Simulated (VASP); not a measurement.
# YSc (P-6m2) in VASP: further runs

The runs below take YSc through single point, with PBEsol.

All numbers are computed with VASP 6.6.1; they aren't measurements. Logs are shortened: lines on timing, memory, paths and dates and some standing lists are left out, and cuts for length are marked.

### 1 The crystal as given

It takes space group P-6m2 (No. 187, hexagonal). The conventional cell has a = 3.424 Å, b = 3.424 Å, c = 5.256 Å, α = 90.00°, β = 90.00°, γ = 120.00°. Around Y (site symmetry -6m2) lie 6 Sc at 3.29 Å and 6 Y at 3.42 Å. Around Sc (site symmetry -6m2) lie 6 Y at 3.29 Å and 6 Sc at 3.42 Å.

The cell comes from a database or a generator and needn't be the stable form of this composition.

### 2 Single point, PBEsol

INCAR

```
PREC = Accurate ; ENCUT = 520
EDIFF = 1E-6 ; ISMEAR = 1
SIGMA = 0.1 ; LREAL = F
LASPH = T ; NELM = 100
ALGO = Normal ; ISIF = 2
LWAVE = F ; LCHARG = F
GGA = PS ; NBANDS = 18
```

KPOINTS

```
regular mesh
0
Gamma
  9 9 6
```

POSCAR

```
YSc
1.0
    3.4236739527      0.0000000000      0.0000000000
   -1.7118369715      2.9649886131      0.0000000000
    0.0000000000      0.0000000000      5.2559830512
Y Sc
1 1
Direct
    0.0000000000      0.0000000000      0.0000000000
    0.3333333333      0.6666666667      0.5000000000
```

Potentials or basis: VASP PAW PBE potentials, release 64 (Y_sv, Sc_sv).

The run is started by

```sh
> cat potpaw_PBE.64/Y_sv/POTCAR potpaw_PBE.64/Sc_sv/POTCAR > POTCAR
> mpirun -np 1 vasp_std > vasp.out
```

OUTCAR:

```text
PREC = Accurate
   ENCUT = 520
   EDIFF = 1E-6
   ISMEAR = 1
   LREAL = F
   LASPH = T
   NELM = 100
   ISIF = 2
   GGA = PS

 ion  position               nearest neighbor table
   1  0.000  0.000  0.000-   2 3.29   2 3.29   2 3.29   2 3.29   2 3.29   2 3.29
   2  0.333  0.667  0.500-   1 3.29   1 3.29   1 3.29   1 3.29   1 3.29   1 3.29

  LATTYP: Found a hexagonal cell.
 ALAT       =     3.4236739527
 C/A-ratio  =     1.5351879659

  Lattice vectors:

 A1 = (   3.4236739527,   0.0000000000,   0.0000000000)
 A2 = (  -1.7118369715,   2.9649886131,   0.0000000000)
 A3 = (   0.0000000000,   0.0000000000,   5.2559830512)

Analysis of symmetry for initial positions (statically):
=====================================================================
 Subroutine PRICEL returns:
 Original cell was already a primitive cell.

 Routine SETGRP: Setting up the symmetry group for a
 hexagonal supercell.

 Subroutine GETGRP returns: Found 12 space group operations
 (whereof 12 operations were pure point group operations)
 out of a pool of 24 trial point group operations.

The static configuration has the point symmetry D_3h.

Analysis of symmetry for dynamics (positions and initial velocities):
=====================================================================
 Subroutine PRICEL returns:
 Original cell was already a primitive cell.

 Routine SETGRP: Setting up the symmetry group for a
 hexagonal supercell.

 Subroutine GETGRP returns: Found 12 space group operations
 (whereof 12 operations were pure point group operations)
 out of a pool of 24 trial point group operations.

The dynamic configuration has the point symmetry D_3h.

 Subroutine INISYM returns: Found 12 space group operations
 (whereof 12 operations are pure point group operations),
 and found     1 'primitive' translations

----------------------------------------------------------------------------------------

                                     Primitive cell

  volume of cell :      53.3543

  direct lattice vectors                    reciprocal lattice vectors
     3.423673953  0.000000000  0.000000000     0.292083888  0.168634711  0.000000000
    -1.711836971  2.964988613  0.000000000     0.000000000  0.337269423  0.000000000
     0.000000000  0.000000000  5.255983051     0.000000000  0.000000000  0.190259365

  length of vectors
     3.423673953  3.423673947  5.255983051     0.337269423  0.337269423  0.190259365

  position of ions in fractional coordinates (direct lattice)
     0.000000000  0.000000000  0.000000000
     0.333333333  0.666666667  0.500000000

  ion indices of the primitive-cell ions
   primitive index   ion index
                 1           1
                 2           2

----------------------------------------------------------------------------------------

 KPOINTS: regular mesh

Automatic generation of k-mesh.
 Grid dimensions read from file:
 generate k-points for:    9    9    6

 Generating k-lattice:

  Cartesian coordinates                     Fractional coordinates (reciprocal lattice)
     0.032453765  0.018737190  0.000000000     0.111111111 -0.000000000  0.000000000
     0.000000000  0.037474380  0.000000000     0.000000000  0.111111111  0.000000000
     0.000000000  0.000000000  0.031709894     0.000000000  0.000000000  0.166666667

  Length of vectors
     0.037474380  0.037474380  0.031709894

  Shift w.r.t. Gamma in fractional coordinates (k-lattice)
     0.000000000  0.000000000  0.000000000

 Subroutine IBZKPT returns following result:
 ===========================================

 Found     48 irreducible k-points:

 Following reciprocal coordinates:
            Coordinates               Weight
  0.000000  0.000000  0.000000      1.000000
  0.111111 -0.000000  0.000000      6.000000
  0.222222  0.000000  0.000000      6.000000
  0.333333  0.000000  0.000000      6.000000
  0.444444  0.000000  0.000000      6.000000
  0.111111  0.111111  0.000000      6.000000
[... 16 lines left out ...]
  0.333333  0.222222  0.166667     24.000000
  0.333333  0.333333  0.166667      4.000000
 [... further k-points ...]
   k-points           NKPTS =     48   k-points in BZ     NKDIM =     48   number of bands    NBANDS=     18
   number of dos      NEDOS =    301   number of ions     NIONS =      2
   total plane-waves  NPLWV =  31360
   dimension x,y,z NGX =    28 NGY =   28 NGZ =   40
   dimension x,y,z NGXF=    56 NGYF=   56 NGZF=   80
   ions per type =               1   1
   NGX,Y,Z   is equivalent  to a cutoff of  13.60, 13.60, 12.65 a.u.
   NGXF,Y,Z  is equivalent  to a cutoff of  27.19, 27.19, 25.30 a.u.
 SYSTEM =  unknown system
   PREC   = accura    normal or accurate (medium, high low for compatibility)
   ISTART =      0    job   : 0-new  1-cont  2-samecut
   ICHARG =      2    charge: 1-file 2-atom 10-const
   ISPIN  =      1    spin polarized calculation?
   LNONCOLLINEAR =      F non collinear calculations
   LSORBIT =      F    spin-orbit coupling
   LASPH  =      T    aspherical Exc in radial PAW
   ENCUT  =  520.0 eV  38.22 Ry    6.18 a.u.   6.37  6.37  9.77*2*pi/ulx,y,z
   NELM   =    100;   NELMIN=  2; NELMDL= -5     # of ELM steps
   EDIFF  = 0.1E-05   stopping-criterion for ELM
   LREAL  =      F    real-space projection
   EDIFFG = 0.1E-04   stopping-criterion for IOM
   NSW    =      0    number of steps for IOM
   IBRION =     -1    ionic relax: 0-MD 1-quasi-New 2-CG
   NFREE  =      0    steps in history (QN), initial steepest desc. (CG)
   ISIF   =      2    stress and relaxation
   ISYM   =      2    0-nonsym 1-usesym 2-fastsym
   POTIM  = 0.5000    time-step for ionic-motion
   TEBEG  =    0.0;   TEEND  =   0.0 temperature during run
   PSTRESS=    0.0 pullay stress
   NELECT =      22.0000    total number of electrons
   NUPDOWN=      -1.0000    fix difference up-down
   EMIN   =  10.00;   EMAX   =-10.00  energy-range for DOS
   EFERMI =   0.00;   METHOD = LEGACY
   ISMEAR =     1;   SIGMA  =   0.10  broadening in eV -4-tet -1-fermi 0-gaus
   EFERMI_NEDOS =   21; number of points for ismear=-14 and -15
   IALGO  =     38    algorithm
   IMIX   =      4    mixing-type and parameters
     AMIX     =   0.40;   BMIX     =  1.00
     AMIX_MAG =   1.60;   BMIX_MAG =  1.00
  volume/ion in A,a.u.               =      26.68       180.03
  Fermi-wavevector in a.u.,A,eV,Ry     =   1.218501  2.302633 20.201182  1.484745
  Thomas-Fermi vector in A             =   2.353785
   LORBIT       =      0    0 simple, 1 ext, 2 COOP (PROOUT), +10 PAW based schemes
   GGA     = PS    functional components
   LHFCALC =     F    Hartree Fock is set to
   AEXX    =    0.0000 exact exchange contribution
   IVDW    =     0    specifies the selected vdW correction
   LEPSILON=     F    determine dielectric tensor
   LRPA    =     F    only Hartree local field effects (RPA)
 non-spin polarized calculation
 Methfessel and Paxton  Order N= 1 SIGMA  =   0.10
  energy-cutoff  :      520.00
  volume of cell :       53.35
 maximum number of plane-waves:      1456
 NGX is ok and might be reduce to    28
   NGX = 13   NGY = 13   NGZ = 19

 number of electron      22.0000000 magnetization

 Free energy of the ion-electron system (eV)
  ---------------------------------------------------
  ext. energy  EPLUGINS =         0.00000000
  ---------------------------------------------------
  free energy    TOTEN  =       -13.33061216 eV

  energy without entropy =      -13.33164929  energy(sigma->0) =      -13.33095787

 E-fermi :   3.6100     XC(G=0): -10.0312

 val. band max:        3.5816599410   @ k =   0.2222   0.2222   0.3333
 cond. band min:       3.6410613638   @ k =   0.3333   0.2222   0.3333
 fundamental gap:      0.0594014228
 Fermi energy:         3.6099677246

 k-point     1 :       0.0000    0.0000    0.0000
  band No.  band energies     occupation
      1     -45.7183      2.00000
      2     -38.5530      2.00000
      3     -24.4853      2.00000
      4     -24.3287      2.00000
      5     -24.3287      2.00000
      6     -18.6231      2.00000
[... 10 lines left out ...]
     17       5.9897      0.00000
     18       5.9897      0.00000

 k-point     2 :       0.1111   -0.0000    0.0000
  band No.  band energies     occupation
      1     -45.7157      2.00000
      2     -38.5440      2.00000
      3     -24.4808      2.00000
      4     -24.3515      2.00000
      5     -24.3341      2.00000
      6     -18.6131      2.00000
[... 10 lines left out ...]
     17       6.0473      0.00000
     18       6.2600      0.00000

 k-point     3 :       0.2222    0.0000    0.0000
  band No.  band energies     occupation
      1     -45.7091      2.00000
      2     -38.5209      2.00000
      3     -24.4693      2.00000
      4     -24.4089      2.00000
      5     -24.3479      2.00000
      6     -18.5877      2.00000
[... 10 lines left out ...]
     17       6.5089      0.00000
     18       7.0575      0.00000

 k-point     4 :       0.3333    0.0000    0.0000
  band No.  band energies     occupation
      1     -45.7016      2.00000
      2     -38.4944      2.00000
      3     -24.4735      2.00000
      4     -24.4563      2.00000
      5     -24.3636      2.00000
      6     -18.7773      2.00000
[... 10 lines left out ...]
     17       7.2458      0.00000
     18       8.2825      0.00000

 k-point     5 :       0.4444    0.0000    0.0000
  band No.  band energies     occupation
      1     -45.6966      2.00000
      2     -38.4771      2.00000
      3     -24.5152      2.00000
      4     -24.4478      2.00000
      5     -24.3737      2.00000
      6     -18.9209      2.00000
[... 10 lines left out ...]
     17       7.9949      0.00000
     18       8.7809      0.00000

 k-point     6 :       0.1111    0.1111    0.0000
  band No.  band energies     occupation
      1     -45.7111      2.00000
      2     -38.5279      2.00000
      3     -24.4728      2.00000
      4     -24.3896      2.00000
      5     -24.3458      2.00000
      6     -18.5954      2.00000
[... 10 lines left out ...]
     17       6.2657      0.00000
     18       6.8684      0.00000

 k-point     7 :       0.2222    0.1111    0.0000
  band No.  band energies     occupation
      1     -45.7040      2.00000
      2     -38.5031      2.00000
      3     -24.4606      2.00000
      4     -24.4458      2.00000
      5     -24.3653      2.00000
      6     -18.6799      2.00000
[... 10 lines left out ...]
     17       6.7417      0.00000
     18       7.9608      0.00000

 k-point     8 :       0.3333    0.1111    0.0000
  band No.  band energies     occupation
      1     -45.6978      2.00000
      2     -38.4811      2.00000
      3     -24.4945      2.00000
      4     -24.4498      2.00000
      5     -24.3825      2.00000
      6     -18.8492      2.00000
[... 10 lines left out ...]
     17       7.4721      0.00000
     18       8.5618      0.00000
[... 229 lines left out ...]
     17       6.8540      0.00000
     18       7.8839      0.00000

 k-point    20 :       0.3333    0.1111    0.1667
  band No.  band energies     occupation
      1     -45.6978      2.00000
      2     -38.4812      2.00000
      3     -24.4954      2.00000
      4     -24.4502      2.00000
      5     -24.3825      2.00000
      6     -18.8471      2.00000
[... 10 lines left out ...]
     17       7.4777      0.00000
     18       8.1446      0.00000

 k-point    21 :       0.4444    0.1111    0.1667
  band No.  band energies     occupation
      1     -45.6953      2.00000
      2     -38.4724      2.00000
      3     -24.5146      2.00000
      4     -24.4465      2.00000
      5     -24.3893      2.00000
      6     -18.9123      2.00000
[... 10 lines left out ...]
     17       7.8624      0.00000
     18       8.0842      0.00000

 k-point    22 :       0.2222    0.2222    0.1667
  band No.  band energies     occupation
      1     -45.6982      2.00000
      2     -38.4828      2.00000
      3     -24.4777      2.00000
      4     -24.4509      2.00000
      5     -24.3957      2.00000
      6     -18.7852      2.00000
[... 10 lines left out ...]
     17       7.1766      0.00000
     18       8.0469      0.00000

 k-point    23 :       0.3333    0.2222    0.1667
  band No.  band energies     occupation
      1     -45.6945      2.00000
      2     -38.4694      2.00000
      3     -24.4924      2.00000
      4     -24.4452      2.00000
      5     -24.4211      2.00000
      6     -18.8349      2.00000
[... 10 lines left out ...]
     17       7.5166      0.00000
     18       7.9347      0.00000

 k-point    24 :       0.3333    0.3333    0.1667
  band No.  band energies     occupation
      1     -45.6932      2.00000
      2     -38.4648      2.00000
      3     -24.4650      2.00000
      4     -24.4626      2.00000
      5     -24.4431      2.00000
      6     -18.7383      2.00000
[... 10 lines left out ...]
     17       7.5641      0.00000
     18       7.9244      0.00000

 [... further k-points ...]

------------------------ aborting loop because EDIFF is reached ----------------------------------------

  FORCE on cell =-STRESS in cart. coord.  units (eV):
  Direction    XX          YY          ZZ          XY          YZ          ZX
  --------------------------------------------------------------------------------------
  -------------------------------------------------------------------------------------
  Total        0.4284002      0.4284002      0.4169297      0.0000000      0.0000000      0.0000000
  in kB       12.8644392     12.8644391     12.5199909      0.0000000      0.0000000      0.0000000
  external PRESSURE =      12.7496231 kB  Pullay stress =       0.0000000 kB

 VOLUME and BASIS-vectors are now :
 -----------------------------------------------------------------------------
  energy-cutoff  :      520.00
  volume of cell :       53.35
      direct lattice vectors                 reciprocal lattice vectors
     3.423673953  0.000000000  0.000000000     0.292083888  0.168634711  0.000000000
    -1.711836971  2.964988613  0.000000000     0.000000000  0.337269423  0.000000000
     0.000000000  0.000000000  5.255983051     0.000000000  0.000000000  0.190259365

 POSITION                                       TOTAL-FORCE (eV/Angst)
 -----------------------------------------------------------------------------------
      0.00000      0.00000      0.00000         0.000000     -0.000000      0.000000
      0.00000      1.97666      2.62799        -0.000000      0.000000      0.000000
 -----------------------------------------------------------------------------------
    total drift:                                0.000000     -0.000000     -0.000000

  FREE ENERGIE OF THE ION-ELECTRON SYSTEM (eV)
  ---------------------------------------------------
  free  energy   TOTEN  =       -13.3306121571 eV

  energy  without entropy=      -13.3316492922  energy(sigma->0) =      -13.33095787
```

It took 39 s on 1 thread of Intel Xeon Platinum 8375C at 2.90GHz (Ice Lake), shared host; peak memory 0.22 GiB.

Results:

- Free energy: -13.3306 eV
- Pressure: 1.3 GPa
- Band gap on the k mesh: none (metal or under the smearing width)

Caveat: the PAW data sets were made with another functional, which shifts forces and pressure a little.

### 3 Single point, PBEsol

This run uses another cell than the first one, of 27.84 Å³/atom, 1.043 times its volume.

INCAR

```
  PREC = Accurate
  ENCUT = 520
  EDIFF = 1E-7
  ISMEAR = 1
  SIGMA = 0.1
  LREAL = F
  LASPH = T
  NELM = 100
  ALGO = Normal
  ISIF = 2
  LWAVE = F
  LCHARG = F
  GGA = PS
  NBANDS = 18
```

KPOINTS is that of step 2.

POSCAR

```
YSc
1.0
    3.4725901894      0.0000000000      0.0000000000
   -1.7362950898      3.0073513167      0.0000000000
    0.0000000000      0.0000000000      5.3310786691
Y Sc
1 1
Direct
    0.0000000000      0.0000000000      0.0000000000
    0.3333333333      0.6666666667      0.5000000000
```

Potentials or basis: VASP PAW PBE potentials, release 64 (Y_sv, Sc_sv).

The run is started by

```sh
> cat potpaw_PBE.64/Y_sv/POTCAR potpaw_PBE.64/Sc_sv/POTCAR > POTCAR
> mpirun -np 1 vasp_std > vasp.out
```

It took 43 s on 1 thread of Intel Xeon Platinum 8375C at 2.90GHz (Ice Lake), shared host; peak memory 0.22 GiB.

The run converged. Its results:

```yaml
Free_energy: -13.3342 eV
Pressure: -0.8 GPa
Band_gap_on_the_k_mesh: none (metal or under the smearing width)
```

Levels at points of the mesh, in eV from the Fermi level:
```csv
k point,band 9,band 10,band 11,band 12,band 13,band 14
"(0.00, 0.00, 0.00)",-4.97,-1.83,0.98,1.48,1.48,1.93
"(0.00, 0.00, 0.50)",-3.48,-3.32,0.90,1.05,1.35,1.35
```

Caveat: the PAW data sets were made with another functional, which shifts forces and pressure a little.

### 4 Single point, PBEsol

This run uses another cell than the first one, of 29.00 Å³/atom, 1.087 times its volume.

INCAR

```
SYSTEM = YSc
ALGO     = Normal         ! electronic algorithm
EDIFF    = 1E-7           ! SCF threshold, eV
ENCUT    = 520            ! plane-wave cutoff, eV
GGA      = PS             ! functional
ISIF     = 2              ! what is computed and relaxed
ISMEAR   = 1              ! smearing method
LASPH    = .TRUE.         ! aspherical terms in the spheres
LCHARG   = .FALSE.        ! write CHGCAR
LREAL    = .FALSE.        ! projectors in reciprocal space
LWAVE    = .FALSE.        ! write WAVECAR
NBANDS   = 18             ! bands
NELM     = 60             ! most SCF steps
PREC     = Accurate       ! precision mode
SIGMA    = 0.1            ! smearing width, eV
```

KPOINTS

```
k-points
0
G
  9 9 6
  0 0 0
```

POSCAR

```
YSc
1.0
    3.5201658300      0.0000000000      0.0000000000
   -1.7600829100      3.0485530300      0.0000000000
    0.0000000000      0.0000000000      5.4041162200
Y Sc
1 1
Direct
    0.0000000000      0.0000000000      0.0000000000
    0.3333333333      0.6666666667      0.5000000000
```

The run is started by

```sh
> cat potpaw_PBE.64/Y_sv/POTCAR potpaw_PBE.64/Sc_sv/POTCAR > POTCAR
> mpirun -np 1 vasp_std > vasp.out
```

It took 45 s on 1 thread of Intel Xeon Platinum 8375C at 2.90GHz (Ice Lake), shared host; peak memory 0.23 GiB.

The run converged. Its results:

* Free energy: -13.3098 eV
* Pressure: -2.6 GPa
* Band gap on the k mesh: none (metal or under the smearing width)

Stress tensor (GPa, compression positive):
```
-2.62  0.00  0.00
 0.00 -2.62  0.00
 0.00  0.00 -2.51
```

Levels at points of the mesh, in eV from the Fermi level:
```csv
k point,band 9,band 10,band 11,band 12,band 13,band 14
"(0.00, 0.00, 0.00)",-4.90,-1.76,0.87,1.44,1.44,1.88
"(0.00, 0.00, 0.50)",-3.45,-3.29,0.88,1.05,1.32,1.32
```

Caveat: the PAW data sets were made with another functional, which shifts forces and pressure a little.

(Part 1 of 2 ends here.)
